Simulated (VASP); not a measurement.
# Si (Imma) in VASP: a series of runs, part 2 of 2

VASP 6.6.1. Earlier steps stand in the parts before.

## 3. Single point, r2SCAN

POSCAR

```
Si
1.0
    3.5074800000      0.0000000000      0.0000000000
   -2.5805327124      2.3755561181      0.0000000000
   -0.3087211125     -1.2481625456      3.2633108165
Si
2
Direct
    0.8070000000      0.0570000000      0.7500000000
    0.1930000000      0.9430000000      0.2500000000
```

INCAR.step1

```
PREC = Accurate
ENCUT = 520
ISMEAR = -1
SIGMA = 0.1
LREAL = F
LASPH = T
NELM = 80
NBANDS = 11
GGA = PE
ALGO = Normal
EDIFF = 1E-4
LWAVE = T
LCHARG = F
```

INCAR.step2

```
PREC = Accurate
ENCUT = 520
EDIFF = 1E-6
ISMEAR = -1
SIGMA = 0.1
LREAL = F
LASPH = T
NELM = 80
ALGO = Normal
ISIF = 2
LWAVE = F
LCHARG = F
METAGGA = R2SCAN
LMIXTAU = T
NBANDS = 11
ISTART = 1
```

KPOINTS

```
Automatic mesh
0
Gamma
  8 8 8
```

Potentials or basis: VASP PAW PBE potentials, release 64 (Si).

Started as:

```sh
> cat potpaw_PBE.64/Si/POTCAR > POTCAR
> cp INCAR.step1 INCAR
> mpirun -np 1 vasp_std > vasp.out
> cp INCAR.step2 INCAR
> mpirun -np 1 vasp_std > vasp.out
```

OUTCAR:

```text
PREC = Accurate
   ENCUT = 520
   EDIFF = 1E-6
   ISMEAR = -1
   LREAL = F
   LASPH = T
   NELM = 80
   ISIF = 2
   METAGGA = R2SCAN
   ISTART = 1

 ion  position               nearest neighbor table
   1  0.807  0.057  0.750-   2 2.39   2 2.39   2 2.46   2 2.46   2 2.74   2 2.74
   2  0.193  0.943  0.250-   1 2.39   1 2.39   1 2.46   1 2.46   1 2.74   1 2.74

  LATTYP: Found a body centered orthorhombic cell.
 ALAT       =     2.5499996361
 B/A-ratio  =     1.7654903355
 C/A-ratio  =     1.8576471851

  Lattice vectors:

 A1 = (  -2.5805327124,   2.3755561181,   0.0000000000)
 A2 = (  -0.6182261751,  -1.1273935725,  -3.2633108165)
 A3 = (  -0.3087211125,  -1.2481625456,   3.2633108165)

Analysis of symmetry for initial positions (statically):
=====================================================================
 Subroutine PRICEL returns:
 Original cell was already a primitive cell.

 Routine SETGRP: Setting up the symmetry group for a
 body centered orthorhombic supercell.

 Subroutine GETGRP returns: Found  8 space group operations
 (whereof  4 operations were pure point group operations)
 out of a pool of  8 trial point group operations.

The static configuration has the point symmetry C_2h.
 The point group associated with its full space group is D_2h.

Analysis of symmetry for dynamics (positions and initial velocities):
=====================================================================
 Subroutine PRICEL returns:
 Original cell was already a primitive cell.

 Routine SETGRP: Setting up the symmetry group for a
 body centered orthorhombic supercell.

 Subroutine GETGRP returns: Found  8 space group operations
 (whereof  4 operations were pure point group operations)
 out of a pool of  8 trial point group operations.

The dynamic configuration has the point symmetry C_2h.
 The point group associated with its full space group is D_2h.

 Subroutine INISYM returns: Found  8 space group operations
 (whereof  4 operations are pure point group operations),
 and found     1 'primitive' translations

----------------------------------------------------------------------------------------

[... 117 lines left out ...]
   METAGGA = R2SCAN    functional components
   LHFCALC =     F    Hartree Fock is set to
   AEXX    =    0.0000 exact exchange contribution
   IVDW    =     0    specifies the selected vdW correction
   LEPSILON=     F    determine dielectric tensor
   LRPA    =     F    only Hartree local field effects (RPA)
 non-spin polarized calculation
  energy-cutoff  :      520.00
  volume of cell :       27.19
 maximum number of plane-waves:       761
 NGX is ok and might be reduce to    28
   NGX = 13   NGY = 13   NGZ = 13

 number of electron       8.0000000 magnetization

 Free energy of the ion-electron system (eV)
  ---------------------------------------------------
  ext. energy  EPLUGINS =         0.00000000
  ---------------------------------------------------
  free energy    TOTEN  =       -16.56040889 eV

  energy without entropy =      -16.53490526  energy(sigma->0) =      -16.54765707

 E-fermi :  10.6780     XC(G=0): -12.0115

 val. band max:       10.6221721843   @ k =  -0.1250   0.3750  -0.0000
 cond. band min:      10.6976391200   @ k =   0.2500   0.1250   0.0000
 fundamental gap:      0.0754669357
 Fermi energy:        10.6780116557

 k-point     1 :       0.0000    0.0000    0.0000
  band No.  band energies     occupation
      1      -4.9165      2.00000
      2       7.4583      2.00000
      3       8.0152      2.00000
      4       9.1159      2.00000
      5      12.0348      0.00000
      6      18.8559      0.00000
      7      20.3545      0.00000
      8      21.3929      0.00000
      9      22.0362      0.00000
     10      22.2198      0.00000
     11      23.5190      0.00000
[... 309 lines left out ...]
 k-point    24 :       0.2500    0.3750    0.0000
  band No.  band energies     occupation
      1       1.6408      2.00000
      2       3.0307      2.00000
      3       5.4969      2.00000
      4       8.7415      2.00000
      5      11.2013      0.01062
      6      12.5641      0.00000
      7      17.0589      0.00000
      8      19.5242      0.00000
      9      20.7361      0.00000
     10      23.0942      0.00000
     11      24.1786      0.00000

 [... further k-points ...]
[... 5 lines left out ...]
  --------------------------------------------------------------------------------------
  -------------------------------------------------------------------------------------
  Total        2.4430986      2.5639956      2.3937731      0.0556470     -0.0985892      0.2526623
  in kB      143.9569490    151.0806754    141.0504969      3.2789395     -5.8092601     14.8878517
  external PRESSURE =     145.3627071 kB  Pullay stress =       0.0000000 kB

 VOLUME and BASIS-vectors are now :
 -----------------------------------------------------------------------------
  energy-cutoff  :      520.00
  volume of cell :       27.19
      direct lattice vectors                 reciprocal lattice vectors
     3.507480000  0.000000000  0.000000000     0.285104976  0.309705467  0.145429202
    -2.580532712  2.375556118  0.000000000     0.000000000  0.420954063  0.161007984
    -0.308721113 -1.248162546  3.263310817     0.000000000  0.000000000  0.306437252

 POSITION                                       TOTAL-FORCE (eV/Angst)
 -----------------------------------------------------------------------------------
      2.45191     -0.80072      2.44748        -0.021574     -0.055288     -0.000000
     -1.83368      1.92811      0.81583         0.021574      0.055288      0.000000
 -----------------------------------------------------------------------------------
    total drift:                               -0.000000      0.000000     -0.000000

  FREE ENERGIE OF THE ION-ELECTRON SYSTEM (eV)
  ---------------------------------------------------
  free  energy   TOTEN  =       -16.5604088882 eV

  energy  without entropy=      -16.5349052614  energy(sigma->0) =      -16.54765707
```

Wall time 68 s (1 thread of Intel Xeon 6975P-C (Granite Rapids), shared host); peak memory 0.16 GiB.

What came out:

| Property | Result |
| --- | --- |
| Free energy | -16.5604 eV |
| Pressure | 14.5 GPa |
| Largest force | 0.059 eV/Å |
| Band gap on the k mesh | none (metal or under the smearing width) |

Forces in eV/Å, atoms in the order of the input:
```
Si  -0.022 -0.055  0.000
Si   0.022  0.055  0.000
```

Stress tensor (GPa, compression positive):
```
14.40  0.33  1.49
 0.33 15.11 -0.58
 1.49 -0.58 14.11
```

Caveat: the PAW data sets were made with another functional, which shifts forces and pressure a little.

## 4. Single point, r2SCAN

POSCAR is that of step 3.

INCAR.step1

```
SYSTEM = Si
PREC = Accurate
ENCUT = 520
ISMEAR = -1
SIGMA = 0.1
LREAL = .False.
LASPH = .True.
NELM = 80
NBANDS = 11
GGA = PE
ALGO = Normal
EDIFF = 1E-4
LWAVE = .True.
LCHARG = .False.
```

INCAR.step2

```
SYSTEM = Si
PREC = Accurate
ENCUT = 520
EDIFF = 1E-6
ISMEAR = -1
SIGMA = 0.1
LREAL = .False.
LASPH = .True.
NELM = 80
ALGO = Normal
ISIF = 2
LWAVE = .False.
LCHARG = .False.
METAGGA = R2SCAN
LMIXTAU = .True.
NBANDS = 11
ISTART = 1
```

KPOINTS

```
regular mesh
0
Gamma
  9 9 9
  0 0 0
```

Potentials or basis: VASP PAW PBE potentials, release 64 (Si).

Started as:

```sh
> cat potpaw_PBE.64/Si/POTCAR > POTCAR
> cp INCAR.step1 INCAR
> mpirun -np 1 vasp_std > vasp.out
> cp INCAR.step2 INCAR
> mpirun -np 1 vasp_std > vasp.out
```

OUTCAR:

```text
SYSTEM = Si
   PREC = Accurate
   ENCUT = 520
   EDIFF = 1E-6
   ISMEAR = -1
   LREAL = .False.
   LASPH = .True.
   NELM = 80
   ISIF = 2
   METAGGA = R2SCAN
   ISTART = 1

 ion  position               nearest neighbor table
   1  0.807  0.057  0.750-   2 2.39   2 2.39   2 2.46   2 2.46   2 2.74   2 2.74
   2  0.193  0.943  0.250-   1 2.39   1 2.39   1 2.46   1 2.46   1 2.74   1 2.74

  LATTYP: Found a body centered orthorhombic cell.
 ALAT       =     2.5499996361
 B/A-ratio  =     1.7654903355
 C/A-ratio  =     1.8576471851

  Lattice vectors:

 A1 = (  -2.5805327124,   2.3755561181,   0.0000000000)
 A2 = (  -0.6182261751,  -1.1273935725,  -3.2633108165)
 A3 = (  -0.3087211125,  -1.2481625456,   3.2633108165)

Analysis of symmetry for initial positions (statically):
=====================================================================
 Subroutine PRICEL returns:
 Original cell was already a primitive cell.

 Routine SETGRP: Setting up the symmetry group for a
 body centered orthorhombic supercell.

 Subroutine GETGRP returns: Found  8 space group operations
 (whereof  4 operations were pure point group operations)
 out of a pool of  8 trial point group operations.

The static configuration has the point symmetry C_2h.
 The point group associated with its full space group is D_2h.

Analysis of symmetry for dynamics (positions and initial velocities):
=====================================================================
 Subroutine PRICEL returns:
 Original cell was already a primitive cell.

 Routine SETGRP: Setting up the symmetry group for a
 body centered orthorhombic supercell.

 Subroutine GETGRP returns: Found  8 space group operations
 (whereof  4 operations were pure point group operations)
 out of a pool of  8 trial point group operations.

The dynamic configuration has the point symmetry C_2h.
 The point group associated with its full space group is D_2h.

[... 119 lines left out ...]
  volume/ion in A,a.u.               =      13.60        91.75
  Fermi-wavevector in a.u.,A,eV,Ry     =   1.088843  2.057615 16.130776  1.185579
  Thomas-Fermi vector in A             =   2.225033
   LORBIT       =      0    0 simple, 1 ext, 2 COOP (PROOUT), +10 PAW based schemes
   METAGGA = R2SCAN    functional components
   LHFCALC =     F    Hartree Fock is set to
   AEXX    =    0.0000 exact exchange contribution
   IVDW    =     0    specifies the selected vdW correction
   LEPSILON=     F    determine dielectric tensor
   LRPA    =     F    only Hartree local field effects (RPA)
 non-spin polarized calculation
  energy-cutoff  :      520.00
  volume of cell :       27.19
 maximum number of plane-waves:       761
 NGX is ok and might be reduce to    28
   NGX = 13   NGY = 13   NGZ = 13

 number of electron       8.0000000 magnetization

 Free energy of the ion-electron system (eV)
  ---------------------------------------------------
  ext. energy  EPLUGINS =         0.00000000
  ---------------------------------------------------
  free energy    TOTEN  =       -16.55325350 eV

  energy without entropy =      -16.53420952  energy(sigma->0) =      -16.54373151

 E-fermi :  10.7414     XC(G=0): -12.0101

 val. band max:       10.6595214504   @ k =  -0.4444   0.4444   0.1111
 cond. band min:      10.8108444269   @ k =   0.2222  -0.2222   0.2222
 fundamental gap:      0.1513229765
 Fermi energy:        10.7413602405

 k-point     1 :       0.0000    0.0000    0.0000
  band No.  band energies     occupation
      1      -4.9152      2.00000
      2       7.4603      2.00000
      3       8.0147      2.00000
      4       9.1147      2.00000
      5      12.0393      0.00000
      6      18.8573      0.00000
      7      20.3568      0.00000
      8      21.3921      0.00000
      9      22.0369      0.00000
     10      22.2204      0.00000
     11      23.5197      0.00000
[... 309 lines left out ...]
 k-point    24 :       0.0000    0.3333    0.0000
  band No.  band energies     occupation
      1      -1.4903      2.00000
      2       6.6194      2.00000
      3       7.7462      2.00000
      4       8.4224      2.00000
      5      11.7440      0.00009
      6      14.0069      0.00000
      7      16.4761      0.00000
      8      17.0357      0.00000
      9      18.1230      0.00000
     10      19.1088      0.00000
     11      23.4925      0.00000

 [... further k-points ...]
[... 5 lines left out ...]
  --------------------------------------------------------------------------------------
  -------------------------------------------------------------------------------------
  Total        2.4748912      2.6340310      2.4304458      0.0732496     -0.0566405      0.1451574
  in kB      145.8302947    155.2074386    143.2113953      4.3161508     -3.3374823      8.5532450
  external PRESSURE =     148.0830429 kB  Pullay stress =       0.0000000 kB

 VOLUME and BASIS-vectors are now :
 -----------------------------------------------------------------------------
  energy-cutoff  :      520.00
  volume of cell :       27.19
      direct lattice vectors                 reciprocal lattice vectors
     3.507480000  0.000000000  0.000000000     0.285104976  0.309705467  0.145429202
    -2.580532712  2.375556118  0.000000000     0.000000000  0.420954063  0.161007984
    -0.308721113 -1.248162546  3.263310817     0.000000000  0.000000000  0.306437252

 POSITION                                       TOTAL-FORCE (eV/Angst)
 -----------------------------------------------------------------------------------
      2.45191     -0.80072      2.44748        -0.002049     -0.005250      0.000000
     -1.83368      1.92811      0.81583         0.002049      0.005250     -0.000000
 -----------------------------------------------------------------------------------
    total drift:                               -0.000000      0.000000     -0.000000

  FREE ENERGIE OF THE ION-ELECTRON SYSTEM (eV)
  ---------------------------------------------------
  free  energy   TOTEN  =       -16.5532535043 eV

  energy  without entropy=      -16.5342095189  energy(sigma->0) =      -16.54373151
```

OSZICAR.step1:

```text
N       E                     dE             d eps       ncg     rms          rms(c)
DAV:   1     0.488742990747E+01    0.48874E+01   -0.34491E+03  2750   0.618E+02
DAV:   2    -0.970995726451E+01   -0.14597E+02   -0.13921E+02  3519   0.828E+01
DAV:   3    -0.101362282323E+02   -0.42627E+00   -0.42174E+00  3585   0.114E+01
DAV:   4    -0.101378605715E+02   -0.16323E-02   -0.16321E-02  3391   0.873E-01
DAV:   5    -0.101378663164E+02   -0.57449E-05   -0.57454E-05  3521   0.471E-02    0.491E+00
DAV:   6    -0.101242059447E+02    0.13660E-01   -0.39174E-03  3276   0.335E-01    0.286E+00
DAV:   7    -0.101156652041E+02    0.85407E-02   -0.89660E-03  3214   0.539E-01    0.221E-01
DAV:   8    -0.101156472170E+02    0.17987E-04   -0.68978E-04  3190   0.153E-01
   1 F= -.10115647E+02 E0= -.10105002E+02  d E =-.212902E-01
```

It took 71 s on 1 thread of Intel Xeon 6975P-C (Granite Rapids), shared host; peak memory 0.17 GiB.

Results:

* Free energy: -16.5533 eV
* Pressure: 14.8 GPa
* Largest force: 0.006 eV/Å
* Band gap on the k mesh: none (metal or under the smearing width)

Forces in eV/Å, atoms in the order of the input:
```
Si  -0.002 -0.005  0.000
Si   0.002  0.005  0.000
```

Levels at points of the mesh, in eV from the Fermi level:
```
           k point  band 1  band 2  band 3  band 4  band 5  band 6  band 7  band 8  band 9
(0.00, 0.00, 0.00)  -15.66   -3.28   -2.73   -1.63    1.30    8.12    9.62   10.65   11.30
```

Caveat: the PAW data sets were made with another functional, which shifts forces and pressure a little.

## 5. The runs side by side

```csv
k mesh,mesh quality,gap on the mesh (eV),pressure (GPa),largest force (eV/Å)
6 × 6 × 6,coarse,none,14.2,0.02
8 × 8 × 8,not flagged,none,14.5,0.06
9 × 9 × 9,not flagged,none,14.8,0.01
```

Alike in all rows: task single point; level r2SCAN; potentials or basis VASP PAW PBE potentials, release 64 (Si); no spin polarisation; cell as given; cutoff (eV) 520; smearing fermi-dirac 0.1 eV.

Caveats: some runs use coarse meshes; the PAW data sets were made with another functional, which shifts forces and pressure a little.

Total energies depend on the potentials used, so only differences within one code and one set of settings carry meaning.
